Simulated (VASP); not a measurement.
# HgPd (P4/mmm) in VASP: notebook

Aim: see how the results for HgPd move with the level of theory and the settings. Levels: LDA, PBEsol. Tasks: single point.

Program: VASP 6.6.1. These are calculated values, not measurements. Logs are shortened: lines on timing, memory, paths and dates and some standing lists are left out, and cuts for length are marked.

## Step 1: Starting point

The structure is tetragonal, space group P4/mmm (No. 123). The conventional cell has a = 3.030 Å, b = 3.030 Å, c = 3.692 Å, α = 90.00°, β = 90.00°, γ = 90.00°. Hg (site symmetry 4/mmm) has 8 Pd at 2.83 Å and 4 Hg at 3.03 Å as nearest neighbours. Pd (site symmetry 4/mmm) has 8 Hg at 2.83 Å and 4 Pd at 3.03 Å as nearest neighbours.

## Step 2: Single point, LDA (functional lda, volume scaled by 0.96)

Contents of INCAR:

```
SYSTEM = HgPd
PREC = Accurate
ENCUT = 520
EDIFF = 1E-6
ISMEAR = -1
SIGMA = 0.05
LREAL = .False.
LASPH = .True.
NELM = 100
ALGO = Normal
ISIF = 2
LWAVE = .False.
LCHARG = .False.
NBANDS = 18
```

Contents of KPOINTS:

```
Automatic mesh
0
Gamma
  12 12 10
  0 0 0
```

Contents of POSCAR:

```
HgPd
1.0
    2.9890022327      0.0000000000      0.0000000000
    0.0000000000      2.9890022327      0.0000000000
    0.0000000000      0.0000000000      3.6421019914
Hg Pd
1 1
Direct
    0.0000000000      0.0000000000      0.0000000000
    0.5000000000      0.5000000000      0.5000000000
```

Potentials or basis: VASP PAW LDA potentials, release 64 (Hg, Pd).

Launch:

```bash
> cat potpaw_LDA.64/Hg/POTCAR potpaw_LDA.64/Pd/POTCAR > POTCAR
> mpirun -np 1 vasp_std > vasp.out
```

OUTCAR:

```text
SYSTEM = HgPd
   PREC = Accurate
   ENCUT = 520
   EDIFF = 1E-6
   ISMEAR = -1
   LREAL = .False.
   LASPH = .True.
   NELM = 100
   ISIF = 2

 ion  position               nearest neighbor table
   1  0.000  0.000  0.000-   2 2.79   2 2.79   2 2.79   2 2.79   2 2.79   2 2.79   2 2.79   2 2.79

   2  0.500  0.500  0.500-   1 2.79   1 2.79   1 2.79   1 2.79   1 2.79   1 2.79   1 2.79   1 2.79

  LATTYP: Found a simple tetragonal cell.
 ALAT       =     2.9890022327
 C/A-ratio  =     1.2185009270

  Lattice vectors:

 A1 = (   2.9890022327,   0.0000000000,   0.0000000000)
 A2 = (   0.0000000000,   2.9890022327,   0.0000000000)
 A3 = (   0.0000000000,   0.0000000000,   3.6421019914)

Analysis of symmetry for initial positions (statically):
=====================================================================
 Subroutine PRICEL returns:
 Original cell was already a primitive cell.

 Routine SETGRP: Setting up the symmetry group for a
 simple tetragonal supercell.

 Subroutine GETGRP returns: Found 16 space group operations
 (whereof 16 operations were pure point group operations)
 out of a pool of 16 trial point group operations.

The static configuration has the point symmetry D_4h.

Analysis of symmetry for dynamics (positions and initial velocities):
=====================================================================
 Subroutine PRICEL returns:
 Original cell was already a primitive cell.

 Routine SETGRP: Setting up the symmetry group for a
 simple tetragonal supercell.

 Subroutine GETGRP returns: Found 16 space group operations
 (whereof 16 operations were pure point group operations)
 out of a pool of 16 trial point group operations.

The dynamic configuration has the point symmetry D_4h.

 Subroutine INISYM returns: Found 16 space group operations
 (whereof 16 operations are pure point group operations),
 and found     1 'primitive' translations

----------------------------------------------------------------------------------------

                                     Primitive cell

  volume of cell :      32.5390

  direct lattice vectors                    reciprocal lattice vectors
     2.989002233  0.000000000  0.000000000     0.334559804  0.000000000  0.000000000
     0.000000000  2.989002233  0.000000000     0.000000000  0.334559804  0.000000000
     0.000000000  0.000000000  3.642101991     0.000000000  0.000000000  0.274566721

  length of vectors
     2.989002233  2.989002233  3.642101991     0.334559804  0.334559804  0.274566721

  position of ions in fractional coordinates (direct lattice)
     0.000000000  0.000000000  0.000000000
     0.500000000  0.500000000  0.500000000

  ion indices of the primitive-cell ions
   primitive index   ion index
                 1           1
                 2           2

----------------------------------------------------------------------------------------

 KPOINTS: Automatic mesh

Automatic generation of k-mesh.
 Grid dimensions read from file:
 generate k-points for:   12   12   10

 Generating k-lattice:

  Cartesian coordinates                     Fractional coordinates (reciprocal lattice)
     0.027879984  0.000000000  0.000000000     0.083333333  0.000000000  0.000000000
     0.000000000  0.027879984  0.000000000     0.000000000  0.083333333  0.000000000
     0.000000000  0.000000000  0.027456672     0.000000000  0.000000000  0.100000000

  Length of vectors
     0.027879984  0.027879984  0.027456672

  Shift w.r.t. Gamma in fractional coordinates (k-lattice)
     0.000000000  0.000000000  0.000000000

 Subroutine IBZKPT returns following result:
 ===========================================

 Found    168 irreducible k-points:

 Following reciprocal coordinates:
            Coordinates               Weight
  0.000000  0.000000  0.000000      1.000000
  0.083333  0.000000  0.000000      4.000000
  0.166667  0.000000  0.000000      4.000000
  0.250000  0.000000  0.000000      4.000000
  0.333333  0.000000  0.000000      4.000000
  0.416667  0.000000  0.000000      4.000000
[... 16 lines left out ...]
  0.333333  0.333333  0.000000      4.000000
  0.416667  0.333333  0.000000      8.000000
 [... further k-points ...]
   k-points           NKPTS =    168   k-points in BZ     NKDIM =    168   number of bands    NBANDS=     18
   number of dos      NEDOS =    301   number of ions     NIONS =      2
   total plane-waves  NPLWV =  16128
   dimension x,y,z NGX =    24 NGY =   24 NGZ =   28
   dimension x,y,z NGXF=    48 NGYF=   48 NGZF=   56
   ions per type =               1   1
   NGX,Y,Z   is equivalent  to a cutoff of  13.35, 13.35, 12.78 a.u.
   NGXF,Y,Z  is equivalent  to a cutoff of  26.70, 26.70, 25.56 a.u.
 SYSTEM =  HgPd
   PREC   = accura    normal or accurate (medium, high low for compatibility)
   ISTART =      0    job   : 0-new  1-cont  2-samecut
   ICHARG =      2    charge: 1-file 2-atom 10-const
   ISPIN  =      1    spin polarized calculation?
   LNONCOLLINEAR =      F non collinear calculations
   LSORBIT =      F    spin-orbit coupling
   LASPH  =      T    aspherical Exc in radial PAW
   ENCUT  =  520.0 eV  38.22 Ry    6.18 a.u.   5.56  5.56  6.77*2*pi/ulx,y,z
   NELM   =    100;   NELMIN=  2; NELMDL= -5     # of ELM steps
   EDIFF  = 0.1E-05   stopping-criterion for ELM
   LREAL  =      F    real-space projection
   EDIFFG = 0.1E-04   stopping-criterion for IOM
   NSW    =      0    number of steps for IOM
   IBRION =     -1    ionic relax: 0-MD 1-quasi-New 2-CG
   NFREE  =      0    steps in history (QN), initial steepest desc. (CG)
   ISIF   =      2    stress and relaxation
   ISYM   =      2    0-nonsym 1-usesym 2-fastsym
   POTIM  = 0.5000    time-step for ionic-motion
   TEBEG  =    0.0;   TEEND  =   0.0 temperature during run
   PSTRESS=    0.0 pullay stress
   NELECT =      22.0000    total number of electrons
   NUPDOWN=      -1.0000    fix difference up-down
   EMIN   =  10.00;   EMAX   =-10.00  energy-range for DOS
   EFERMI =   0.00;   METHOD = LEGACY
   ISMEAR =    -1;   SIGMA  =   0.05  broadening in eV -4-tet -1-fermi 0-gaus
   EFERMI_NEDOS =   21; number of points for ismear=-14 and -15
   IALGO  =     38    algorithm
   IMIX   =      4    mixing-type and parameters
     AMIX     =   0.40;   BMIX     =  1.00
     AMIX_MAG =   1.60;   BMIX_MAG =  1.00
  volume/ion in A,a.u.               =      16.27       109.79
  Fermi-wavevector in a.u.,A,eV,Ry     =   1.436859  2.715270 28.090101  2.064564
  Thomas-Fermi vector in A             =   2.556001
   LORBIT       =      0    0 simple, 1 ext, 2 COOP (PROOUT), +10 PAW based schemes
   GGA     = CA    functional components
   LHFCALC =     F    Hartree Fock is set to
   AEXX    =    0.0000 exact exchange contribution
   IVDW    =     0    specifies the selected vdW correction
   LEPSILON=     F    determine dielectric tensor
   LRPA    =     F    only Hartree local field effects (RPA)
 non-spin polarized calculation
  energy-cutoff  :      520.00
  volume of cell :       32.54
 maximum number of plane-waves:       910
 NGX is ok and might be reduce to    24
   NGX = 11   NGY = 11   NGZ = 13

 number of electron      21.9999999 magnetization

 Free energy of the ion-electron system (eV)
  ---------------------------------------------------
  ext. energy  EPLUGINS =         0.00000000
  ---------------------------------------------------
  free energy    TOTEN  =        -7.95267270 eV

  energy without entropy =       -7.94975930  energy(sigma->0) =       -7.95121600

 E-fermi :   7.3670     XC(G=0): -13.0952

 val. band max:        7.3594182157   @ k =   0.5000   0.4167   0.0000
 cond. band min:       7.4061198907   @ k =   0.5000   0.0000   0.2000
 fundamental gap:      0.0467016750
 Fermi energy:         7.3670254473

 k-point     1 :       0.0000    0.0000    0.0000
  band No.  band energies     occupation
      1      -2.8377      2.00000
      2      -1.5427      2.00000
      3      -1.2479      2.00000
      4       0.1729      2.00000
      5       0.1729      2.00000
      6       0.7215      2.00000
[... 10 lines left out ...]
     17      23.0465      0.00000
     18      24.2203      0.00000

 k-point     2 :       0.0833    0.0000    0.0000
  band No.  band energies     occupation
      1      -2.6904      2.00000
      2      -1.4729      2.00000
      3      -1.1919      2.00000
      4       0.1257      2.00000
      5       0.1969      2.00000
      6       0.6764      2.00000
[... 10 lines left out ...]
     17      23.1974      0.00000
     18      24.6324      0.00000

 k-point     3 :       0.1667    0.0000    0.0000
  band No.  band energies     occupation
      1      -2.2846      2.00000
      2      -1.2669      2.00000
      3      -1.0144      2.00000
      4      -0.0012      2.00000
      5       0.2639      2.00000
      6       0.5551      2.00000
[... 10 lines left out ...]
     17      23.4667      0.00000
     18      23.9826      0.00000

 k-point     4 :       0.2500    0.0000    0.0000
  band No.  band energies     occupation
      1      -1.7770      2.00000
      2      -0.9428      2.00000
      3      -0.6317      2.00000
      4      -0.1702      2.00000
      5       0.3593      2.00000
      6       0.3939      2.00000
[... 375 lines left out ...]
      4      -0.3592      2.00000
      5       0.1078      2.00000
      6       3.2478      2.00000
[... 10 lines left out ...]
     17      19.1661      0.00000
     18      19.2696      0.00000

 k-point    23 :       0.3333    0.3333    0.0000
  band No.  band energies     occupation
      1      -1.1537      2.00000
      2      -0.7093      2.00000
      3      -0.6405      2.00000
      4      -0.4899      2.00000
      5       0.4595      2.00000
      6       1.9716      2.00000
[... 10 lines left out ...]
     17      20.2125      0.00000
     18      21.1829      0.00000

 k-point    24 :       0.4167    0.3333    0.0000
  band No.  band energies     occupation
      1      -1.3201      2.00000
      2      -0.8224      2.00000
      3      -0.6620      2.00000
      4      -0.6464      2.00000
      5       0.7445      2.00000
      6       2.8155      2.00000
[... 10 lines left out ...]
     17      19.3649      0.00000
     18      20.1629      0.00000

 [... further k-points ...]

------------------------ aborting loop because EDIFF is reached ----------------------------------------

  FORCE on cell =-STRESS in cart. coord.  units (eV):
  Direction    XX          YY          ZZ          XY          YZ          ZX
  --------------------------------------------------------------------------------------
  -------------------------------------------------------------------------------------
  Total        0.6951825      0.6951825      0.8123055      0.0000000      0.0000000     -0.0000000
  in kB       34.2298353     34.2298353     39.9968141      0.0000000      0.0000000     -0.0000000
  external PRESSURE =      36.1521616 kB  Pullay stress =       0.0000000 kB

 VOLUME and BASIS-vectors are now :
 -----------------------------------------------------------------------------
  energy-cutoff  :      520.00
  volume of cell :       32.54
      direct lattice vectors                 reciprocal lattice vectors
     2.989002233  0.000000000  0.000000000     0.334559804  0.000000000  0.000000000
     0.000000000  2.989002233  0.000000000     0.000000000  0.334559804  0.000000000
     0.000000000  0.000000000  3.642101991     0.000000000  0.000000000  0.274566721

 POSITION                                       TOTAL-FORCE (eV/Angst)
 -----------------------------------------------------------------------------------
      0.00000      0.00000      0.00000         0.000000      0.000000      0.000000
      1.49450      1.49450      1.82105         0.000000      0.000000      0.000000
 -----------------------------------------------------------------------------------
    total drift:                                0.000000      0.000000     -0.000000

  FREE ENERGIE OF THE ION-ELECTRON SYSTEM (eV)
  ---------------------------------------------------
  free  energy   TOTEN  =        -7.9526726955 eV

  energy  without entropy=       -7.9497593038  energy(sigma->0) =       -7.95121600
```

Wall time 21 s (1 thread of Intel Xeon 6975P-C (Granite Rapids), shared host); peak memory 0.21 GiB.

What came out:

```
Free energy            : -7.9527 eV
Pressure               : 3.6 GPa
Band gap on the k mesh : none (metal or under the smearing width)
```

## Step 3: Single point, PBEsol

Contents of INCAR:

```
SYSTEM = HgPd
  PREC = Accurate
  ENCUT = 520
  EDIFF = 1E-6
  ISMEAR = -1
  SIGMA = 0.05
  LREAL = .FALSE.
  LASPH = .TRUE.
  NELM = 100
  ALGO = Normal
  ISIF = 2
  LWAVE = .FALSE.
  LCHARG = .FALSE.
  GGA = PS
  NBANDS = 18
```

Contents of KPOINTS:

```
regular mesh
0
G
  12 12 10
  0 0 0
```

Contents of POSCAR:

```
HgPd
1.0
    3.0299525574      0.0000000000      0.0000000000
    0.0000000000      3.0299525574      0.0000000000
    0.0000000000      0.0000000000      3.6920000000
Hg Pd
1 1
Direct
    0.0000000000      0.0000000000      0.0000000000
    0.5000000000      0.5000000000      0.5000000000
```

Potentials or basis: VASP PAW PBE potentials, release 64 (Hg, Pd).

Launch:

```bash
> cat potpaw_PBE.64/Hg/POTCAR potpaw_PBE.64/Pd/POTCAR > POTCAR
> mpirun -np 1 vasp_std > vasp.out
```

Run time: 23 s. Hardware: 1 thread of Intel Xeon 6975P-C (Granite Rapids), shared host; peak memory 0.23 GiB.

The run converged. Its results:

```
Free energy            : -6.9867 eV
Pressure               : 1.0 GPa
Band gap on the k mesh : none (metal or under the smearing width)
```

Stress tensor (GPa, compression positive):
```
0.82 0.00 0.00
0.00 0.82 0.00
0.00 0.00 1.35
```

Levels at points of the mesh, in eV from the Fermi level:
```
           k point  band 8  band 9  band 10  band 11  band 12  band 13  band 14  band 15
(0.00, 0.00, 0.00)   -2.76   -1.54    -1.54    -1.40     2.65     8.10     8.10     8.47
(0.50, 0.00, 0.00)   -3.52   -3.50    -2.49    -2.00     0.17     9.93    10.16    11.07
(0.50, 0.50, 0.00)   -1.68   -1.68    -0.87    -0.16    -0.16     3.15     6.28    10.28
(0.00, 0.00, 0.50)   -3.84   -2.43    -2.43    -1.88    -1.58    12.83    12.83    14.06
(0.50, 0.00, 0.50)   -1.71   -1.57    -1.52    -1.39    -0.93     1.96     4.43    13.62
(0.50, 0.50, 0.50)   -4.13   -1.70    -0.86     1.51     5.44     5.44     6.37     6.37
```

Caveat: the PAW data sets were made with another functional, which shifts forces and pressure a little.
